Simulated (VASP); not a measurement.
This VASP 6.6.1 run on Fe2AsP needs a look.

INCAR

```
SYSTEM = Fe2AsP
PREC     = Accurate       ! precision mode
ENCUT    = 520            ! plane-wave cutoff, eV
EDIFF    = 1E-6           ! SCF threshold, eV
ISMEAR   = -5             ! smearing method
SIGMA    = 0.05           ! smearing width, eV
LREAL    = .False.        ! projectors in reciprocal space
LASPH    = .True.         ! aspherical terms in the spheres
NELM     = 55             ! most SCF steps
ALGO     = Fast           ! electronic algorithm
ISIF     = 2              ! what is computed and relaxed
LWAVE    = .False.        ! write WAVECAR
LCHARG   = .True.         ! write CHGCAR
ISPIN    = 2              ! spin polarisation
MAGMOM   = 3 -3 3 -3 0 0 0 0 ! initial moments
LMAXMIX  = 4              ! l up to which the mixer works
LDAU     = .True.         ! DFT+U
LDAUTYPE = 2            
LDAUL    = 2 -1 -1        ! shell
LDAUU    = 5 0 0          ! U, eV
LDAUJ    = 0 0 0        
LDAUPRINT= 1            
NBANDS   = 40             ! bands
```

The input KPOINTS:

```
regular mesh
0
Gamma
  1 1 1
  0 0 0
```

Contents of POSCAR:

```
Fe2AsP
3.1901
    0.999110059246     -0.034123695182      0.024757844582
   -0.063881069559      1.859382777969      0.033009623523
    0.041555750603      0.029596250901      1.644830256105
Fe P As
4 2 2
Direct
    0.5054283400      0.9554928100      0.4976545800
    0.5054283400      0.0423528100      0.9976545800
    0.0054283400      0.5571488100      0.4957645800
    0.0054283400      0.4406968100      0.9957645800
    0.0054283400      0.1746578100      0.7016655800
    0.9620016400      0.8318053500      0.1954289300
    0.5054283400      0.3196468100      0.3080335800
    0.5054283400      0.6781988100      0.8080335800
```

Potentials or basis: VASP PAW LDA potentials, release 64 (Fe, P, As).

Launch:

```sh
$ cat potpaw_LDA.64/Fe/POTCAR potpaw_LDA.64/P/POTCAR potpaw_LDA.64/As/POTCAR > POTCAR
$ mpirun -np 1 vasp_std > vasp.out
```

OUTCAR:

```text
SYSTEM = Fe2AsP
   PREC = Accurate
   ENCUT = 520
   EDIFF = 1E-6
   ISMEAR = -5
   LREAL = .False.
   LASPH = .True.
   NELM = 55
   ISIF = 2
   ISPIN = 2
[... 136 lines left out ...]
|     EEEEEEE  RRRRRR   RRRRRR   OOOOOOO  RRRRRR      ###     ###     ###     |
|     E        R     R  R     R  O     O  R     R     ###     ###     ###     |
|     E        R     R  R     R  O     O  R     R     ###     ###     ###     |
|     EEEEE    RRRRRR   RRRRRR   O     O  RRRRRR       #       #       #      |
|     E        R   R    R   R    O     O  R   R                               |
|     E        R    R   R    R   O     O  R    R      ###     ###     ###     |
|     EEEEEEE  R     R  R     R  OOOOOOO  R     R     ###     ###     ###     |
|                                                                             |
|     IBZKPT: tetrahedron method fails for NKPT<4. NKPT = 1                   |
|                                                                             |
|       ---->  I REFUSE TO CONTINUE WITH THIS SICK JOB ... BYE!!! <----       |
|                                                                             |
 -----------------------------------------------------------------------------
```

On the terminal:

```text
POSCAR found type information on POSCAR FeP As
 POSCAR found :  3 types and       8 ions
[... 18 lines left out ...]

1
```

Question: How did it end, and where is the flaw?

Answer: The input was rejected before any iteration. The input holds a flaw that was put in on purpose: one k point for a small cell (k = 1 × 1 × 1).

Run time: the VASP run behind this (8 atoms in its input) lasted 0.8 s of wall time on one MPI rank of AMD EPYC 7R43 (Zen 3). The host was shared with other jobs, which can slow a run.
